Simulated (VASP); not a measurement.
# TlIO3 in VASP: a series of runs, part 2 of 2

VASP 6.6.1.

**6. Single point, r2SCAN**

Input file POSCAR:

```
TlIO3
1.0
    4.2496670000      0.0000000000      0.0000000000
    0.0000000000      4.2496670000      0.0000000000
    0.0000000000      0.0000000000      4.2496670000
Tl I O
1 1 3
Direct
    0.0000000000      0.0200000000      0.0000000000
    0.5000000000      0.5000000000      0.5000000000
    0.5000000000      0.0000000000      0.5000000000
    0.5000000000      0.5000000000      0.0000000000
    0.0000000000      0.5000000000      0.5000000000
```

Input file INCAR.step1:

```
ALGO     = Normal         # electronic algorithm
EDIFF    = 1E-4           # SCF threshold, eV
ENCUT    = 520            # plane-wave cutoff, eV
GGA      = PE             # functional
ISMEAR   = -1             # smearing method
LASPH    = True           # aspherical terms in the spheres
LCHARG   = False          # write CHGCAR
LREAL    = False          # projectors in reciprocal space
LWAVE    = True           # write WAVECAR
NBANDS   = 27             # bands
NELM     = 100            # most SCF steps
PREC     = Accurate       # precision mode
SIGMA    = 0.01           # smearing width, eV
```

Input file INCAR.step2:

```
ALGO     = Normal         # electronic algorithm
EDIFF    = 1E-7           # SCF threshold, eV
ENCUT    = 520            # plane-wave cutoff, eV
ISIF     = 2              # what is computed and relaxed
ISMEAR   = -1             # smearing method
ISTART   = 1            
LASPH    = True           # aspherical terms in the spheres
LCHARG   = True           # write CHGCAR
LELF     = True           # ELF
LMIXTAU  = True         
LREAL    = False          # projectors in reciprocal space
LVHAR    = True         
LWAVE    = False          # write WAVECAR
METAGGA  = R2SCAN         # meta-GGA
NBANDS   = 27             # bands
NELM     = 100            # most SCF steps
PREC     = Accurate       # precision mode
SIGMA    = 0.01           # smearing width, eV
```

Input file KPOINTS:

```
k-points
0
Gamma
  3 3 3
```

Potentials or basis: VASP PAW PBE potentials, release 64 (Tl_d, I, O).

Command:

```
$ cat potpaw_PBE.64/Tl_d/POTCAR potpaw_PBE.64/I/POTCAR potpaw_PBE.64/O/POTCAR > POTCAR
$ cp INCAR.step1 INCAR
$ mpirun -np 1 vasp_std > vasp.out
$ cp INCAR.step2 INCAR
$ mpirun -np 1 vasp_std > vasp.out
```

OUTCAR:

```text
EDIFF = 1E-7
   ENCUT = 520
   ISIF = 2
   ISMEAR = -1
   ISTART = 1
   LASPH = True
   LREAL = False
   METAGGA = R2SCAN
   NELM = 100
   PREC = Accurate

 ion  position               nearest neighbor table
   1  0.000  0.020  0.000-   4 2.95   5 2.95   5 2.95   4 2.95   3 3.01   3 3.01   3 3.01   3 3.01
                             2 3.63   2 3.63   2 3.63   2 3.63   2 3.73   2 3.73   2 3.73   2 3.73
   2  0.500  0.500  0.500-   3 2.12   4 2.12   5 2.12   4 2.12   3 2.12   5 2.12   1 3.63   1 3.63
                             1 3.63   1 3.63   1 3.73   1 3.73   1 3.73   1 3.73
[... 366 lines left out ...]
  -------------------------------------------------------------------------------------
  Total       -2.3654219     -2.4124901     -2.3654219     -0.0000000      0.0000000      0.0000000
  in kB      -49.3803868    -50.3629794    -49.3803868     -0.0000000      0.0000000      0.0000000
  external PRESSURE =     -49.7079177 kB  Pullay stress =       0.0000000 kB

 VOLUME and BASIS-vectors are now :
 -----------------------------------------------------------------------------
  energy-cutoff  :      520.00
  volume of cell :       76.75
      direct lattice vectors                 reciprocal lattice vectors
     4.249667000  0.000000000  0.000000000     0.235312555  0.000000000  0.000000000
     0.000000000  4.249667000  0.000000000     0.000000000  0.235312555  0.000000000
     0.000000000  0.000000000  4.249667000     0.000000000  0.000000000  0.235312555

 POSITION                                       TOTAL-FORCE (eV/Angst)
 -----------------------------------------------------------------------------------
      0.00000      0.08499      0.00000        -0.000000     -0.204400      0.000000
      2.12483      2.12483      2.12483         0.000000      0.180598     -0.000000
      2.12483      0.00000      2.12483         0.000000      0.017257     -0.000000
      2.12483      2.12483      0.00000         0.000000      0.003272     -0.000000
      0.00000      2.12483      2.12483         0.000000      0.003272     -0.000000
 -----------------------------------------------------------------------------------
    total drift:                                0.000000      0.000135      0.000001

  FREE ENERGIE OF THE ION-ELECTRON SYSTEM (eV)
  ---------------------------------------------------
  free  energy   TOTEN  =       -97.6158535823 eV

  energy  without entropy=      -97.6158535823  energy(sigma->0) =      -97.61585358
```

OUTCAR.step1:

```text
EDIFF = 1E-4
   ENCUT = 520
   GGA = PE
   ISMEAR = -1
   LASPH = True
   LREAL = False
[... 392 lines left out ...]
      2.12483      0.00000      2.12483        -0.000000      0.016616      0.000000
      2.12483      2.12483      0.00000        -0.000000      0.011609      0.000000
      0.00000      2.12483      2.12483         0.000000      0.011609      0.000000
 -----------------------------------------------------------------------------------
    total drift:                                0.000000     -0.000264      0.000001

  FREE ENERGIE OF THE ION-ELECTRON SYSTEM (eV)
  ---------------------------------------------------
  free  energy   TOTEN  =       -20.5049920243 eV

  energy  without entropy=      -20.5049920243  energy(sigma->0) =      -20.50499202
```

Wall time 2.2 min (1 thread of Intel Xeon 8259CL, shared host); peak memory 0.19 GiB.

What came out:

```
Free energy            : -97.6159 eV
Pressure               : -5.0 GPa
Largest force          : 0.204 eV/Å
Band gap on the k mesh : 2.51 eV (least direct gap 3.12 eV)
```

Forces on the atoms (eV/Å):
```
Tl   0.000 -0.204  0.000
I    0.000  0.181  0.000
O    0.000  0.017  0.000
O    0.000  0.003  0.000
O    0.000  0.003  0.000
```

Levels at points of the mesh, in eV from the valence-band top:
```csv
k point,band 16,band 17,band 18,band 19,band 20,band 21,band 22,band 23
"(0.00, 0.00, 0.00)",-2.04,-1.74,-1.74,-1.74,7.11,7.11,7.11,8.80
```

Caveat: the k points lie up to 0.49 Å⁻¹ apart; the PAW data sets were made with another functional, which shifts forces and pressure a little; spin-orbit coupling is left out, which moves the levels of the heavy elements.

**7. Summary**

| cell | gap on the mesh (eV) | pressure (GPa) | largest force (eV/Å) |
| --- | --- | --- | --- |
| as given, atomic positions A | 2.52 | -5.1 | - |
| as given, atomic positions B | 2.52 | -5.0 | 0.05 |
| as given, atomic positions C | 2.52 | -5.0 | 0.10 |
| as given, atomic positions D | 2.52 | -5.0 | 0.15 |
| as given, atomic positions E | 2.51 | -5.0 | 0.20 |

Alike in all rows: task single point; level r2SCAN; potentials or basis VASP PAW PBE potentials, release 64 (Tl_d, I, O); no spin polarisation; k mesh 3 × 3 × 3; cutoff (eV) 520; smearing fermi-dirac 0.01 eV.

Caveats: all runs use coarse meshes; the PAW data sets were made with another functional, which shifts forces and pressure a little; spin-orbit coupling is left out, which moves the levels of the heavy elements; an odd mesh through Γ misses points on the zone boundary, where band edges can lie (at least some runs).

Absolute energies hang on the potentials; compare differences alone.
